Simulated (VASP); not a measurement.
# Be4B (P4/nmm) in VASP: density of states with PBE

Aim: the density of states of Be4B with PBE.

Everything below comes from runs of VASP 6.6.1. Logs are shortened: lines on timing, memory, paths and dates and some standing lists are left out, and cuts for length are marked.

## (1) Starting point

It takes space group P4/nmm (No. 129, tetragonal). Conventional cell: a = 3.413 Å, b = 3.413 Å, c = 7.142 Å, α = 90.00°, β = 90.00°, γ = 90.00°. Be (site symmetry -4m2) is surrounded by 4 B at 2.09 Å and 2 Be at 2.17 Å. Be (site symmetry 4mm) has 12 Be at 2.12 to 2.43 Å and 1 B at 2.23 Å as nearest neighbours. Be (site symmetry 2mm) is surrounded by 2 B at 1.96 Å and 3 Be at 2.12 to 2.17 Å. B (site symmetry 4mm) has 9 Be at 1.96 to 2.23 Å as nearest neighbours.

## (2) Density of states, PBE

The input, POSCAR:

```
Be4B
1.0
    3.4132020000      0.0000000000      0.0000000000
    0.0000000000      3.4132020000      0.0000000000
    0.0000000000      0.0000000000      7.1424980000
Be B
8 2
Direct
    0.0000000000      0.0000000000      0.0000000000
    0.5000000000      0.5000000000      0.0000000000
    0.0000000000      0.5000000000      0.4810000000
    0.5000000000      0.0000000000      0.5190000000
    0.0000000000      0.0000000000      0.3040000000
    0.5000000000      0.5000000000      0.3040000000
    0.5000000000      0.5000000000      0.6960000000
    0.0000000000      0.0000000000      0.6960000000
    0.0000000000      0.5000000000      0.1690000000
    0.5000000000      0.0000000000      0.8310000000
```

The input, INCAR.step1:

```
  PREC = Accurate
  ENCUT = 520
  EDIFF = 1E-7
  ISMEAR = 1
  SIGMA = 0.0169
  LREAL = F
  LASPH = T
  NELM = 100
  ALGO = Normal
  ISIF = 2
  LWAVE = F
  LCHARG = T
  GGA = PE
  NBANDS = 22
```

The input, KPOINTS.step1:

```
regular mesh
0
Gamma
  8 8 4
```

The input, INCAR.step2:

```
  PREC = Accurate
  ENCUT = 520
  EDIFF = 1E-7
  ISMEAR = -5
  SIGMA = 0.0169
  LREAL = F
  LASPH = T
  NELM = 100
  ALGO = Normal
  ISIF = 2
  LWAVE = F
  LCHARG = F
  GGA = PE
  LORBIT = 11
  NBANDS = 22
  NEDOS = 1001
  ICHARG = 11
```

The input, KPOINTS.step2:

```
regular mesh
0
Gamma
  12 12 6
```

Potentials or basis: VASP PAW PBE potentials, release 64 (Be, B).

Command:

```sh
$ cat potpaw_PBE.64/Be/POTCAR potpaw_PBE.64/B/POTCAR > POTCAR
$ cp INCAR.step1 INCAR
$ cp KPOINTS.step1 KPOINTS
$ mpirun -np 1 vasp_std > vasp.out
$ cp INCAR.step2 INCAR
$ cp KPOINTS.step2 KPOINTS
$ mpirun -np 1 vasp_std > vasp.out
```

OUTCAR:

```text
PREC = Accurate
   ENCUT = 520
   EDIFF = 1E-7
   ISMEAR = -5
   LREAL = F
   LASPH = T
   NELM = 100
   ISIF = 2
   GGA = PE
   LORBIT = 11
   ICHARG = 11

 ion  position               nearest neighbor table
   1  0.000  0.000  0.000-   9 2.09  10 2.09   9 2.09  10 2.09   5 2.17   8 2.17
   2  0.500  0.500  0.000-   9 2.09  10 2.09  10 2.09   9 2.09   6 2.17   7 2.17
   3  0.000  0.500  0.481-   5 2.12   6 2.12   5 2.12   6 2.12   9 2.23   8 2.30   8 2.30   7 2.30
                             7 2.30
   4  0.500  0.000  0.519-   7 2.12   8 2.12   7 2.12   8 2.12  10 2.23   6 2.30   6 2.30   5 2.30
                             5 2.30
   5  0.000  0.000  0.304-   9 1.96   9 1.96   3 2.12   3 2.12   1 2.17   4 2.30   4 2.30
   6  0.500  0.500  0.304-   9 1.96   9 1.96   3 2.12   3 2.12   2 2.17   4 2.30   4 2.30
   7  0.500  0.500  0.696-  10 1.96  10 1.96   4 2.12   4 2.12   2 2.17   3 2.30   3 2.30
   8  0.000  0.000  0.696-  10 1.96  10 1.96   4 2.12   4 2.12   1 2.17   3 2.30   3 2.30
   9  0.000  0.500  0.169-   5 1.96   6 1.96   5 1.96   6 1.96   1 2.09   1 2.09   2 2.09   2 2.09
                             3 2.23
  10  0.500  0.000  0.831-   7 1.96   8 1.96   7 1.96   8 1.96   2 2.09   1 2.09   1 2.09   2 2.09
                             4 2.23

  LATTYP: Found a simple tetragonal cell.
 ALAT       =     3.4132020000
 C/A-ratio  =     2.0926092273

  Lattice vectors:

 A1 = (   3.4132020000,   0.0000000000,   0.0000000000)
 A2 = (   0.0000000000,   3.4132020000,   0.0000000000)
 A3 = (   0.0000000000,   0.0000000000,   7.1424980000)

Analysis of symmetry for initial positions (statically):
=====================================================================
 Subroutine PRICEL returns:
 Original cell was already a primitive cell.

 Routine SETGRP: Setting up the symmetry group for a
 simple tetragonal supercell.

 Subroutine GETGRP returns: Found 16 space group operations
 (whereof  8 operations were pure point group operations)
 out of a pool of 16 trial point group operations.

The static configuration has the point symmetry D_2d.
 The point group associated with its full space group is D_4h.

Analysis of symmetry for dynamics (positions and initial velocities):
=====================================================================
 Subroutine PRICEL returns:
 Original cell was already a primitive cell.

 Routine SETGRP: Setting up the symmetry group for a
 simple tetragonal supercell.

 Subroutine GETGRP returns: Found 16 space group operations
 (whereof  8 operations were pure point group operations)
 out of a pool of 16 trial point group operations.

The dynamic configuration has the point symmetry D_2d.
 The point group associated with its full space group is D_4h.

 Subroutine INISYM returns: Found 16 space group operations
 (whereof  8 operations are pure point group operations),
 and found     1 'primitive' translations

----------------------------------------------------------------------------------------

                                     Primitive cell

  volume of cell :      83.2097

  direct lattice vectors                    reciprocal lattice vectors
     3.413202000  0.000000000  0.000000000     0.292980023  0.000000000  0.000000000
     0.000000000  3.413202000  0.000000000     0.000000000  0.292980023  0.000000000
     0.000000000  0.000000000  7.142498000     0.000000000  0.000000000  0.140007040

  length of vectors
     3.413202000  3.413202000  7.142498000     0.292980023  0.292980023  0.140007040

  position of ions in fractional coordinates (direct lattice)
     0.000000000  0.000000000  0.000000000
     0.500000000  0.500000000  0.000000000
     0.000000000  0.500000000  0.481000000
     0.500000000  0.000000000  0.519000000
     0.000000000  0.000000000  0.304000000
     0.500000000  0.500000000  0.304000000
     0.500000000  0.500000000  0.696000000
     0.000000000  0.000000000  0.696000000
     0.000000000  0.500000000  0.169000000
     0.500000000  0.000000000  0.831000000

  ion indices of the primitive-cell ions
   primitive index   ion index
                 1           1
                 2           2
                 3           3
                 4           4
[... 29 lines left out ...]

 Subroutine IBZKPT returns following result:
 ===========================================

 Found    112 irreducible k-points:

 Following reciprocal coordinates:
            Coordinates               Weight
  0.000000  0.000000  0.000000      1.000000
  0.083333  0.000000  0.000000      4.000000
  0.166667  0.000000  0.000000      4.000000
  0.250000  0.000000  0.000000      4.000000
  0.333333  0.000000  0.000000      4.000000
  0.416667  0.000000  0.000000      4.000000
[... 16 lines left out ...]
  0.333333  0.333333  0.000000      4.000000
  0.416667  0.333333  0.000000      8.000000
 [... further k-points ...]
   k-points           NKPTS =    112   k-points in BZ     NKDIM =    112   number of bands    NBANDS=     22
   number of dos      NEDOS =   1001   number of ions     NIONS =     10
   total plane-waves  NPLWV =  42336
   dimension x,y,z NGX =    28 NGY =   28 NGZ =   54
   dimension x,y,z NGXF=    56 NGYF=   56 NGZF=  108
   ions per type =               8   2
   NGX,Y,Z   is equivalent  to a cutoff of  13.64, 13.64, 12.57 a.u.
   NGXF,Y,Z  is equivalent  to a cutoff of  27.28, 27.28, 25.14 a.u.
 SYSTEM =  unknown system
   PREC   = accura    normal or accurate (medium, high low for compatibility)
   ISTART =      0    job   : 0-new  1-cont  2-samecut
   ICHARG =     11    charge: 1-file 2-atom 10-const
   ISPIN  =      1    spin polarized calculation?
   LNONCOLLINEAR =      F non collinear calculations
   LSORBIT =      F    spin-orbit coupling
   LASPH  =      T    aspherical Exc in radial PAW
   ENCUT  =  520.0 eV  38.22 Ry    6.18 a.u.   6.35  6.35 13.28*2*pi/ulx,y,z
   NELM   =    100;   NELMIN=  2; NELMDL=  0     # of ELM steps
   EDIFF  = 0.1E-06   stopping-criterion for ELM
   LREAL  =      F    real-space projection
   EDIFFG = 0.1E-05   stopping-criterion for IOM
   NSW    =      0    number of steps for IOM
   IBRION =     -1    ionic relax: 0-MD 1-quasi-New 2-CG
   NFREE  =      0    steps in history (QN), initial steepest desc. (CG)
   ISIF   =      2    stress and relaxation
   ISYM   =      2    0-nonsym 1-usesym 2-fastsym
   POTIM  = 0.5000    time-step for ionic-motion
   TEBEG  =    0.0;   TEEND  =   0.0 temperature during run
   PSTRESS=    0.0 pullay stress
   NELECT =      22.0000    total number of electrons
   NUPDOWN=      -1.0000    fix difference up-down
   EMIN   =  10.00;   EMAX   =-10.00  energy-range for DOS
   EFERMI =   0.00;   METHOD = LEGACY
   ISMEAR =    -5;   SIGMA  =   0.02  broadening in eV -4-tet -1-fermi 0-gaus
   EFERMI_NEDOS =   21; number of points for ismear=-14 and -15
   IALGO  =     38    algorithm
   IMIX   =      4    mixing-type and parameters
     AMIX     =   0.40;   BMIX     =  1.00
     AMIX_MAG =   1.60;   BMIX_MAG =  1.00
  volume/ion in A,a.u.               =       8.32        56.15
  Fermi-wavevector in a.u.,A,eV,Ry     =   1.050730  1.985591 15.021280  1.104033
  Thomas-Fermi vector in A             =   2.185745
   LORBIT       =     11    0 simple, 1 ext, 2 COOP (PROOUT), +10 PAW based schemes
   GGA     = PE    functional components
   LHFCALC =     F    Hartree Fock is set to
   AEXX    =    0.0000 exact exchange contribution
   IVDW    =     0    specifies the selected vdW correction
   LEPSILON=     F    determine dielectric tensor
   LRPA    =     F    only Hartree local field effects (RPA)
 non-spin polarized calculation
 Fermi weights with tetrahedron method with Bloechl corrections
  energy-cutoff  :      520.00
  volume of cell :       83.21
 maximum number of plane-waves:      2276
 NGX is ok and might be reduce to    28

 number of electron      22.0000000 magnetization

 Free energy of the ion-electron system (eV)
  ---------------------------------------------------
  ext. energy  EPLUGINS =         0.00000000
  ---------------------------------------------------
  free energy    TOTEN  =       -43.59229174 eV

  energy without entropy =      -43.59229174  energy(sigma->0) =      -43.59229174

 E-fermi :   6.1225     XC(G=0): -10.5234

 val. band max:        6.2058846165   @ k =   0.0000   0.0000   0.1667
 cond. band min:       6.2058846165   @ k =   0.0000   0.0000   0.1667
 fundamental gap:      0.0000000000
 Fermi energy:         6.1225045497

 k-point     1 :       0.0000    0.0000    0.0000
  band No.  band energies     occupation
      1      -5.6748      2.00000
      2      -3.9781      2.00000
      3      -2.9456      2.00000
      4       2.2632      2.00000
      5       2.2632      2.00000
      6       2.3717      2.00000
[... 589 lines left out ...]
     21      14.9855      0.00000
     22      15.1345      0.00000

 [... further k-points ...]

------------------------ aborting loop because EDIFF is reached ----------------------------------------

  FORCE on cell =-STRESS in cart. coord.  units (eV):
  Direction    XX          YY          ZZ          XY          YZ          ZX
  --------------------------------------------------------------------------------------
  -------------------------------------------------------------------------------------
  Total       -3.6817392     -3.6817392     -3.7470532      0.0000000      0.0000000      0.0000000
  in kB      -70.8907370    -70.8907370    -72.1483385      0.0000000      0.0000000      0.0000000
  external PRESSURE =     -71.3099375 kB  Pullay stress =       0.0000000 kB

 VOLUME and BASIS-vectors are now :
 -----------------------------------------------------------------------------
  energy-cutoff  :      520.00
  volume of cell :       83.21
      direct lattice vectors                 reciprocal lattice vectors
     3.413202000  0.000000000  0.000000000     0.292980023  0.000000000  0.000000000
     0.000000000  3.413202000  0.000000000     0.000000000  0.292980023  0.000000000
     0.000000000  0.000000000  7.142498000     0.000000000  0.000000000  0.140007040

 POSITION                                       TOTAL-FORCE (eV/Angst)
 -----------------------------------------------------------------------------------
      0.00000      0.00000      0.00000         0.000000      0.000000      0.000000
      1.70660      1.70660      0.00000         0.000000     -0.000000      0.000000
      0.00000      1.70660      3.43554        -0.000000     -0.000000     -0.055702
      1.70660      0.00000      3.70696         0.000000     -0.000000      0.055702
      0.00000      0.00000      2.17132         0.000000      0.000000     -0.025447
      1.70660      1.70660      2.17132         0.000000      0.000000     -0.025447
      1.70660      1.70660      4.97118         0.000000     -0.000000      0.025447
      0.00000      0.00000      4.97118         0.000000     -0.000000      0.025447
      0.00000      1.70660      1.20708         0.000000     -0.000000      0.077648
      1.70660      0.00000      5.93542        -0.000000      0.000000     -0.077648
 -----------------------------------------------------------------------------------
    total drift:                                0.000000     -0.000000      0.000000

  FREE ENERGIE OF THE ION-ELECTRON SYSTEM (eV)
  ---------------------------------------------------
  free  energy   TOTEN  =       -43.5922917447 eV

  energy  without entropy=      -43.5922917447  energy(sigma->0) =      -43.59229174

 total charge

# of ion       s       p       d       tot
------------------------------------------
    1        0.383   0.665   0.000   1.048
    2        0.383   0.665   0.000   1.048
    3        0.407   0.751   0.000   1.158
    4        0.407   0.751   0.000   1.158
    5        0.413   0.749   0.000   1.162
    6        0.413   0.749   0.000   1.162
    7        0.413   0.749   0.000   1.162
    8        0.413   0.749   0.000   1.162
    9        0.651   1.247   0.000   1.897
   10        0.651   1.247   0.000   1.897
--------------------------------------------------
tot          4.531   8.321   0.000  12.852
```

Run time: 1.7 min. Hardware: 1 thread of Intel Xeon Platinum 8559C (Emerald Rapids), shared host; peak memory 0.29 GiB.

What came out:

```yaml
Valence_electrons_inside_the_program's_atomic_spheres: Be 1.05, 1.16; B 1.90
```

States per cell in windows of 0.5 eV (zero at the Fermi level; states under -8 eV left out):
| from (eV) | total | B9_p | B10_p | Be5_p | Be6_p | Be7_p | Be8_p |
| --- | --- | --- | --- | --- | --- | --- | --- |
| -8.0 | 0.63 | 0.02 | 0.02 | 0.02 | 0.02 | 0.02 | 0.02 |
| -7.5 | 0.99 | 0.03 | 0.03 | 0.03 | 0.03 | 0.03 | 0.03 |
| -7.0 | 0.80 | 0.03 | 0.03 | 0.02 | 0.02 | 0.02 | 0.02 |
| -6.5 | 1.05 | 0.05 | 0.05 | 0.03 | 0.03 | 0.03 | 0.03 |
| -6.0 | 1.11 | 0.07 | 0.07 | 0.04 | 0.04 | 0.04 | 0.04 |
| -5.5 | 1.25 | 0.07 | 0.07 | 0.04 | 0.04 | 0.04 | 0.04 |
| -5.0 | 1.28 | 0.08 | 0.08 | 0.04 | 0.04 | 0.04 | 0.04 |
| -4.5 | 1.16 | 0.09 | 0.09 | 0.04 | 0.04 | 0.04 | 0.04 |
| -4.0 | 1.85 | 0.14 | 0.14 | 0.08 | 0.08 | 0.08 | 0.08 |
| -3.5 | 1.76 | 0.14 | 0.14 | 0.08 | 0.08 | 0.08 | 0.08 |
| -3.0 | 1.52 | 0.13 | 0.13 | 0.07 | 0.07 | 0.07 | 0.07 |
| -2.5 | 1.38 | 0.13 | 0.13 | 0.06 | 0.06 | 0.06 | 0.06 |
| -2.0 | 1.21 | 0.12 | 0.12 | 0.05 | 0.05 | 0.05 | 0.05 |
| -1.5 | 0.69 | 0.06 | 0.06 | 0.03 | 0.03 | 0.03 | 0.03 |
| -1.0 | 0.54 | 0.04 | 0.04 | 0.02 | 0.02 | 0.02 | 0.02 |
| -0.5 | 0.53 | 0.03 | 0.03 | 0.02 | 0.02 | 0.02 | 0.02 |
| 0.0 | 0.45 | 0.03 | 0.03 | 0.02 | 0.02 | 0.02 | 0.02 |
| 0.5 | 0.53 | 0.03 | 0.03 | 0.03 | 0.03 | 0.03 | 0.03 |
| 1.0 | 0.48 | 0.03 | 0.03 | 0.02 | 0.02 | 0.02 | 0.02 |
| 1.5 | 0.46 | 0.03 | 0.03 | 0.02 | 0.02 | 0.02 | 0.02 |
| 2.0 | 1.71 | 0.05 | 0.05 | 0.07 | 0.07 | 0.07 | 0.07 |
| 2.5 | 1.81 | 0.05 | 0.05 | 0.08 | 0.08 | 0.08 | 0.08 |
| 3.0 | 1.51 | 0.04 | 0.04 | 0.08 | 0.08 | 0.08 | 0.08 |
| 3.5 | 1.77 | 0.05 | 0.05 | 0.07 | 0.07 | 0.07 | 0.07 |
| 4.0 | 1.49 | 0.05 | 0.05 | 0.06 | 0.06 | 0.06 | 0.06 |
| 4.5 | 0.98 | 0.03 | 0.03 | 0.04 | 0.04 | 0.04 | 0.04 |
| 5.0 | 1.09 | 0.04 | 0.04 | 0.05 | 0.05 | 0.05 | 0.05 |
| 5.5 | 1.59 | 0.06 | 0.06 | 0.07 | 0.07 | 0.07 | 0.07 |
| 6.0 | 1.56 | 0.05 | 0.05 | 0.06 | 0.06 | 0.06 | 0.06 |
| 6.5 | 1.74 | 0.06 | 0.06 | 0.07 | 0.07 | 0.07 | 0.07 |
| 7.0 | 1.58 | 0.06 | 0.06 | 0.07 | 0.07 | 0.07 | 0.07 |
| 7.5 | 1.33 | 0.05 | 0.05 | 0.06 | 0.06 | 0.06 | 0.06 |

Caveat: tetrahedron occupations give inexact forces and stress in metals.
